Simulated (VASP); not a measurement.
# Mo2N (R-3m) in VASP: a series of runs, part 2 of 2

VASP 6.6.1.

## Step 3: Single point, PBEsol

Contents of INCAR:

```
  ALGO = Normal
  EDIFF = 1E-6
  ENCUT = 520
  GGA = PS
  ISIF = 2
  ISMEAR = 0
  LASPH = True
  LCHARG = False
  LREAL = False
  LWAVE = False
  NBANDS = 24
  NELM = 60
  PREC = Accurate
  SIGMA = 0.1
```

Contents of KPOINTS:

```
k-points
0
Gamma
  18 18 18
```

Contents of POSCAR:

```
Mo2N
1.0
    1.4407811828      0.8318354038      5.0020960731
   -1.4407811828      0.8318354038      5.0020960731
    0.0000000000     -1.6636708075      5.0020960731
Mo N
2 1
Direct
    0.2428914800      0.2428914800      0.2428914800
    0.7571085200      0.7571085200      0.7571085200
    0.0000000000      0.0000000000      0.0000000000
```

Potentials or basis: VASP PAW PBE potentials, release 64 (Mo_sv, N).

Launch:

```console
> cat potpaw_PBE.64/Mo_sv/POTCAR potpaw_PBE.64/N/POTCAR > POTCAR
> mpirun -np 1 vasp_std > vasp.out
```

OUTCAR:

```text
EDIFF = 1E-6
   ENCUT = 520
   GGA = PS
   ISIF = 2
   ISMEAR = 0
   LASPH = True
   LREAL = False
   NELM = 60
   PREC = Accurate

 ion  position               nearest neighbor table
   1  0.243  0.243  0.243-   3 2.15   3 2.15   3 2.15   2 2.83   2 2.83   2 2.83   2 3.18   2 3.18
                             2 3.18
   2  0.757  0.757  0.757-   3 2.15   3 2.15   3 2.15   1 2.83   1 2.83   1 2.83   1 3.18   1 3.18
                             1 3.18
   3  0.000  0.000  0.000-   2 2.15   2 2.15   1 2.15   1 2.15   2 2.15   1 2.15

  LATTYP: Found a trigonal (rhomboedric) cell.
 ALAT       =     5.2715050678
 COS(alpha) =     0.8505978682

  Lattice vectors:

 A1 = (   1.4407811828,   0.8318354038,   5.0020960731)
 A2 = (  -1.4407811828,   0.8318354038,   5.0020960731)
 A3 = (   0.0000000000,  -1.6636708075,   5.0020960731)

Analysis of symmetry for initial positions (statically):
=====================================================================
 Subroutine PRICEL returns:
 Original cell was already a primitive cell.

 Routine SETGRP: Setting up the symmetry group for a
 trigonal (rhombohedral) supercell.

 Subroutine GETGRP returns: Found 12 space group operations
 (whereof 12 operations were pure point group operations)
 out of a pool of 12 trial point group operations.

The static configuration has the point symmetry D_3d.

Analysis of symmetry for dynamics (positions and initial velocities):
=====================================================================
 Subroutine PRICEL returns:
 Original cell was already a primitive cell.

 Routine SETGRP: Setting up the symmetry group for a
 trigonal (rhombohedral) supercell.

 Subroutine GETGRP returns: Found 12 space group operations
 (whereof 12 operations were pure point group operations)
 out of a pool of 12 trial point group operations.
[... 104 lines left out ...]
   LREAL  =      F    real-space projection
[... 7 lines left out ...]
   TEBEG  =    0.0;   TEEND  =   0.0 temperature during run
   PSTRESS=    0.0 pullay stress
   NELECT =      33.0000    total number of electrons
   NUPDOWN=      -1.0000    fix difference up-down
   EMIN   =  10.00;   EMAX   =-10.00  energy-range for DOS
   EFERMI =   0.00;   METHOD = LEGACY
   ISMEAR =     0;   SIGMA  =   0.10  broadening in eV -4-tet -1-fermi 0-gaus
   EFERMI_NEDOS =   21; number of points for ismear=-14 and -15
   IALGO  =     38    algorithm
   IMIX   =      4    mixing-type and parameters
     AMIX     =   0.40;   BMIX     =  1.00
     AMIX_MAG =   1.60;   BMIX_MAG =  1.00
  volume/ion in A,a.u.               =      11.99        80.91
  Fermi-wavevector in a.u.,A,eV,Ry     =   1.590743  3.006068 34.429025  2.530462
  Thomas-Fermi vector in A             =   2.689390
   LORBIT       =      0    0 simple, 1 ext, 2 COOP (PROOUT), +10 PAW based schemes
   GGA     = PS    functional components
   LHFCALC =     F    Hartree Fock is set to
   AEXX    =    0.0000 exact exchange contribution
   IVDW    =     0    specifies the selected vdW correction
   LEPSILON=     F    determine dielectric tensor
   LRPA    =     F    only Hartree local field effects (RPA)
 non-spin polarized calculation
 Gauss-broadening in eV      SIGMA  =   0.10
  energy-cutoff  :      520.00
  volume of cell :       35.97
 maximum number of plane-waves:       994
   NGX = 19   NGY = 19   NGZ = 19

 number of electron      33.0000000 magnetization

 Free energy of the ion-electron system (eV)
  ---------------------------------------------------
  ext. energy  EPLUGINS =         0.00000000
  ---------------------------------------------------
  free energy    TOTEN  =       -33.26154643 eV

  energy without entropy =      -33.25253522  energy(sigma->0) =      -33.25704082

 E-fermi :  12.5965     XC(G=0): -13.7277

 val. band max:       12.5958291556   @ k =   0.1667   0.1111   0.0000
 cond. band min:      12.5975503311   @ k =  -0.4444   0.3889   0.3333
 fundamental gap:      0.0017211755
 Fermi energy:        12.5965482688

 k-point     1 :       0.0000    0.0000    0.0000
  band No.  band energies     occupation
      1     -48.7711      2.00000
      2     -48.6284      2.00000
      3     -23.3909      2.00000
      4     -22.4279      2.00000
      5     -22.4124      2.00000
      6     -22.4124      2.00000
[... 637 lines left out ...]
     23      17.2228      0.00000
     24      22.6106      0.00000

 [... further k-points ...]
[... 5 lines left out ...]
  --------------------------------------------------------------------------------------
  -------------------------------------------------------------------------------------
  Total       -1.1582854     -1.1582854     -2.0199556      0.0000000     -0.0000000      0.0000000
  in kB      -51.5926062    -51.5926062    -89.9733109      0.0000000     -0.0000000      0.0000000
  external PRESSURE =     -64.3861744 kB  Pullay stress =       0.0000000 kB

 VOLUME and BASIS-vectors are now :
 -----------------------------------------------------------------------------
  energy-cutoff  :      520.00
  volume of cell :       35.97
      direct lattice vectors                 reciprocal lattice vectors
     1.440781183  0.831835404  5.002096073     0.347033960  0.200360150  0.066638731
    -1.440781183  0.831835404  5.002096073    -0.347033960  0.200360150  0.066638731
     0.000000000 -1.663670807  5.002096073     0.000000000 -0.400720301  0.066638731

 POSITION                                       TOTAL-FORCE (eV/Angst)
 -----------------------------------------------------------------------------------
      0.00000      0.00000      3.64490         0.000000      0.000000      0.256426
      0.00000      0.00000     11.36139         0.000000     -0.000000     -0.256426
      0.00000      0.00000      0.00000         0.000000     -0.000000      0.000000
 -----------------------------------------------------------------------------------
    total drift:                                0.000000     -0.000000      0.000000

  FREE ENERGIE OF THE ION-ELECTRON SYSTEM (eV)
  ---------------------------------------------------
  free  energy   TOTEN  =       -33.2615464252 eV

  energy  without entropy=      -33.2525352246  energy(sigma->0) =      -33.25704082
```

Run time: 21 min. Hardware: 1 thread of Intel Xeon Platinum 8488C (Sapphire Rapids), shared host; peak memory 0.58 GiB.

Results:

- Free energy: -33.2615 eV
- Pressure: -6.4 GPa
- Largest force: 0.256 eV/Å
- Band gap on the k mesh: zero (an odd number of electrons rules out a gap without spin polarisation)

Forces on the atoms (eV/Å):
```
Mo   0.000  0.000  0.256
Mo   0.000  0.000 -0.256
N    0.000  0.000  0.000
```

Caveat: the cell stands under tension; the PAW data sets were made with another functional, which shifts forces and pressure a little.

## Step 4: Single point, PBEsol

Contents of INCAR:

```
SYSTEM = Mo2N
ALGO = Normal ; EDIFF = 1E-7
ENCUT = 520 ; GGA = PS
ISIF = 2 ; ISMEAR = 0
LASPH = .True. ; LCHARG = .False.
LREAL = .False. ; LWAVE = .False.
NBANDS = 24 ; NELM = 60
PREC = Accurate ; SIGMA = 0.02
```

Contents of KPOINTS:

```
k-points
0
Gamma
  18 18 18
  0 0 0
```

POSCAR is that of step 3.

Launch:

```console
> cat potpaw_PBE.64/Mo_sv/POTCAR potpaw_PBE.64/N/POTCAR > POTCAR
> mpirun -np 1 vasp_std > vasp.out
```

Wall time 17 min (1 thread of Intel Xeon Platinum 8488C (Sapphire Rapids), shared host); peak memory 0.57 GiB.

It converged, with:

```yaml
Free_energy: -33.2572 eV
Pressure: -6.5 GPa
Largest_force: 0.244 eV/Å
Band_gap_on_the_k_mesh: zero (an odd number of electrons rules out a gap without spin polarisation)
```

Forces in eV/Å, atoms in the order of the input:
```
Mo   0.000  0.000  0.244
Mo   0.000  0.000 -0.244
N    0.000  0.000  0.000
```

Stress tensor (GPa, compression positive):
```
-5.14  0.00  0.00
 0.00 -5.14  0.00
 0.00  0.00 -9.11
```

Levels at points of the mesh, in eV from the Fermi level:
```tsv
k point	band 13	band 14	band 15	band 16	band 17	band 18	band 19	band 20
(0.00, 0.00, 0.00)	-4.05	-1.77	-1.45	-1.45	-0.42	0.49	0.49	0.98
(0.50, 0.00, 0.00)	-4.21	-3.00	-1.26	-1.04	-0.40	2.72	2.94	3.02
(0.50, 0.50, 0.00)	-4.86	-2.73	-0.88	0.20	1.62	2.12	2.95	3.30
(0.50, 0.50, 0.50)	-4.12	-2.00	-1.44	-1.44	-0.36	-0.36	0.33	1.16
```

Caveat: the cell stands under tension; the PAW data sets were made with another functional, which shifts forces and pressure a little.

## Step 5: Single point, PBEsol

Contents of INCAR:

```
PREC     = Accurate       # precision mode
ENCUT    = 520            # plane-wave cutoff, eV
EDIFF    = 1E-7           # SCF threshold, eV
ISMEAR   = -1             # smearing method
SIGMA    = 0.3            # smearing width, eV
LREAL    = F              # projectors in reciprocal space
LASPH    = T              # aspherical terms in the spheres
NELM     = 80             # most SCF steps
ALGO     = Normal         # electronic algorithm
ISIF     = 2              # what is computed and relaxed
LWAVE    = F              # write WAVECAR
LCHARG   = F              # write CHGCAR
GGA      = PS             # functional
NBANDS   = 24             # bands
```

Contents of KPOINTS:

```
Automatic mesh
0
Gamma
  18 18 18
```

POSCAR is that of step 4.

Potentials or basis: VASP PAW PBE potentials, release 64 (Mo_sv, N).

Launch:

```console
> cat potpaw_PBE.64/Mo_sv/POTCAR potpaw_PBE.64/N/POTCAR > POTCAR
> mpirun -np 1 vasp_std > vasp.out
```

OUTCAR:

```text
PREC = Accurate
   ENCUT = 520
   EDIFF = 1E-7
   ISMEAR = -1
   LREAL = F
   LASPH = T
   NELM = 80
   ISIF = 2
   GGA = PS

 ion  position               nearest neighbor table
   1  0.243  0.243  0.243-   3 2.15   3 2.15   3 2.15   2 2.83   2 2.83   2 2.83   2 3.18   2 3.18
                             2 3.18
   2  0.757  0.757  0.757-   3 2.15   3 2.15   3 2.15   1 2.83   1 2.83   1 2.83   1 3.18   1 3.18
                             1 3.18
   3  0.000  0.000  0.000-   2 2.15   2 2.15   1 2.15   1 2.15   2 2.15   1 2.15

  LATTYP: Found a trigonal (rhomboedric) cell.
 ALAT       =     5.2715050678
 COS(alpha) =     0.8505978682

  Lattice vectors:

 A1 = (   1.4407811828,   0.8318354038,   5.0020960731)
 A2 = (  -1.4407811828,   0.8318354038,   5.0020960731)
 A3 = (   0.0000000000,  -1.6636708075,   5.0020960731)

Analysis of symmetry for initial positions (statically):
=====================================================================
 Subroutine PRICEL returns:
 Original cell was already a primitive cell.

 Routine SETGRP: Setting up the symmetry group for a
 trigonal (rhombohedral) supercell.

 Subroutine GETGRP returns: Found 12 space group operations
 (whereof 12 operations were pure point group operations)
 out of a pool of 12 trial point group operations.

The static configuration has the point symmetry D_3d.

Analysis of symmetry for dynamics (positions and initial velocities):
=====================================================================
 Subroutine PRICEL returns:
 Original cell was already a primitive cell.

 Routine SETGRP: Setting up the symmetry group for a
 trigonal (rhombohedral) supercell.

 Subroutine GETGRP returns: Found 12 space group operations
 (whereof 12 operations were pure point group operations)
 out of a pool of 12 trial point group operations.

The dynamic configuration has the point symmetry D_3d.

 Subroutine INISYM returns: Found 12 space group operations
[... 108 lines left out ...]
   TEBEG  =    0.0;   TEEND  =   0.0 temperature during run
   PSTRESS=    0.0 pullay stress
   NELECT =      33.0000    total number of electrons
   NUPDOWN=      -1.0000    fix difference up-down
   EMIN   =  10.00;   EMAX   =-10.00  energy-range for DOS
   EFERMI =   0.00;   METHOD = LEGACY
   ISMEAR =    -1;   SIGMA  =   0.30  broadening in eV -4-tet -1-fermi 0-gaus
   EFERMI_NEDOS =   21; number of points for ismear=-14 and -15
   IALGO  =     38    algorithm
   IMIX   =      4    mixing-type and parameters
     AMIX     =   0.40;   BMIX     =  1.00
     AMIX_MAG =   1.60;   BMIX_MAG =  1.00
  volume/ion in A,a.u.               =      11.99        80.91
  Fermi-wavevector in a.u.,A,eV,Ry     =   1.590743  3.006068 34.429025  2.530462
  Thomas-Fermi vector in A             =   2.689390
   LORBIT       =      0    0 simple, 1 ext, 2 COOP (PROOUT), +10 PAW based schemes
   GGA     = PS    functional components
   LHFCALC =     F    Hartree Fock is set to
   AEXX    =    0.0000 exact exchange contribution
   IVDW    =     0    specifies the selected vdW correction
   LEPSILON=     F    determine dielectric tensor
   LRPA    =     F    only Hartree local field effects (RPA)
 non-spin polarized calculation
  energy-cutoff  :      520.00
  volume of cell :       35.97
 maximum number of plane-waves:       994
   NGX = 19   NGY = 19   NGZ = 19

 number of electron      33.0000000 magnetization

 Free energy of the ion-electron system (eV)
  ---------------------------------------------------
  ext. energy  EPLUGINS =         0.00000000
  ---------------------------------------------------
  free energy    TOTEN  =       -33.52520536 eV

  energy without entropy =      -32.97742129  energy(sigma->0) =      -33.25131332

 E-fermi :  12.6046     XC(G=0): -13.7256

 val. band max:       12.6040955178   @ k =  -0.3889   0.1111   0.0556
 cond. band min:      12.6064832813   @ k =   0.2222   0.1667   0.1111
 fundamental gap:      0.0023877635
 Fermi energy:        12.6046140971

 k-point     1 :       0.0000    0.0000    0.0000
  band No.  band energies     occupation
      1     -48.7603      2.00000
      2     -48.6176      2.00000
      3     -23.3803      2.00000
      4     -22.4169      2.00000
      5     -22.4036      2.00000
      6     -22.4036      2.00000
[... 637 lines left out ...]
     23      17.2403      0.00000
     24      22.6162      0.00000

 [... further k-points ...]
[... 5 lines left out ...]
  --------------------------------------------------------------------------------------
  -------------------------------------------------------------------------------------
  Total       -0.7797781     -0.7797781     -1.8307848      0.0000000     -0.0000000      0.0000000
  in kB      -34.7330491    -34.7330491    -81.5472240      0.0000000     -0.0000000      0.0000000
  external PRESSURE =     -50.3377741 kB  Pullay stress =       0.0000000 kB

 VOLUME and BASIS-vectors are now :
 -----------------------------------------------------------------------------
  energy-cutoff  :      520.00
  volume of cell :       35.97
      direct lattice vectors                 reciprocal lattice vectors
     1.440781183  0.831835404  5.002096073     0.347033960  0.200360150  0.066638731
    -1.440781183  0.831835404  5.002096073    -0.347033960  0.200360150  0.066638731
     0.000000000 -1.663670807  5.002096073     0.000000000 -0.400720301  0.066638731

 POSITION                                       TOTAL-FORCE (eV/Angst)
 -----------------------------------------------------------------------------------
      0.00000      0.00000      3.64490         0.000000      0.000000      0.124094
      0.00000      0.00000     11.36139         0.000000     -0.000000     -0.124094
      0.00000      0.00000      0.00000         0.000000     -0.000000      0.000000
 -----------------------------------------------------------------------------------
    total drift:                                0.000000     -0.000000      0.000000

  FREE ENERGIE OF THE ION-ELECTRON SYSTEM (eV)
  ---------------------------------------------------
  free  energy   TOTEN  =       -33.5252053635 eV

  energy  without entropy=      -32.9774212850  energy(sigma->0) =      -33.25131332
```

stdout:

```text
POSCAR found type information on POSCAR MoN
 POSCAR found :  2 types and       3 ions
 scaLAPACK will be used
 -----------------------------------------------------------------------------
|                                                                             |
|                                                                             |
|     You enforced a specific xc type in the INCAR file but a different       |
|     I HOPE YOU KNOW WHAT YOU ARE DOING!                                     |
|                                                                             |
 -----------------------------------------------------------------------------

 LDA part: xc-table for (Slater+PW92), standard interpolation
 POSCAR, INCAR and KPOINTS ok, starting setup
 FFT: planning ... GRIDC
 FFT: planning ... GRID_SOFT
 FFT: planning ... GRID
 WAVECAR not read
 entering main loop
```

Run time: 36 min. Hardware: 1 thread of Intel Xeon 8259CL, shared host; peak memory 0.58 GiB.

What came out:

```yaml
Free_energy: -33.5252 eV
Pressure: -5.0 GPa
Largest_force: 0.124 eV/Å
Band_gap_on_the_k_mesh: zero (an odd number of electrons rules out a gap without spin polarisation)
```

Forces in eV/Å, atoms in the order of the input:
```
Mo   0.000  0.000  0.124
Mo   0.000  0.000 -0.124
N    0.000  0.000  0.000
```

Caveat: the cell stands under tension; so wide a smearing shifts energies and pressures; the PAW data sets were made with another functional, which shifts forces and pressure a little.

## Step 6: The runs side by side

```csv
smearing,gap on the mesh (eV),pressure (GPa),largest force (eV/Å)
gaussian 0.1 eV,none,-6.4,0.26
gaussian 0.02 eV,none,-6.5,0.24
fermi-dirac 0.3 eV,none,-5.0,0.12
```

Alike in all rows: task single point; level PBEsol; potentials or basis VASP PAW PBE potentials, release 64 (Mo_sv, N); no spin polarisation; cell as given; k mesh 18 × 18 × 18; cutoff (eV) 520.

Caveats: the cell stands under tension; the PAW data sets were made with another functional, which shifts forces and pressure a little; so wide a smearing shifts energies and pressures (at least some runs).

Absolute energies hang on the potentials; compare differences alone.
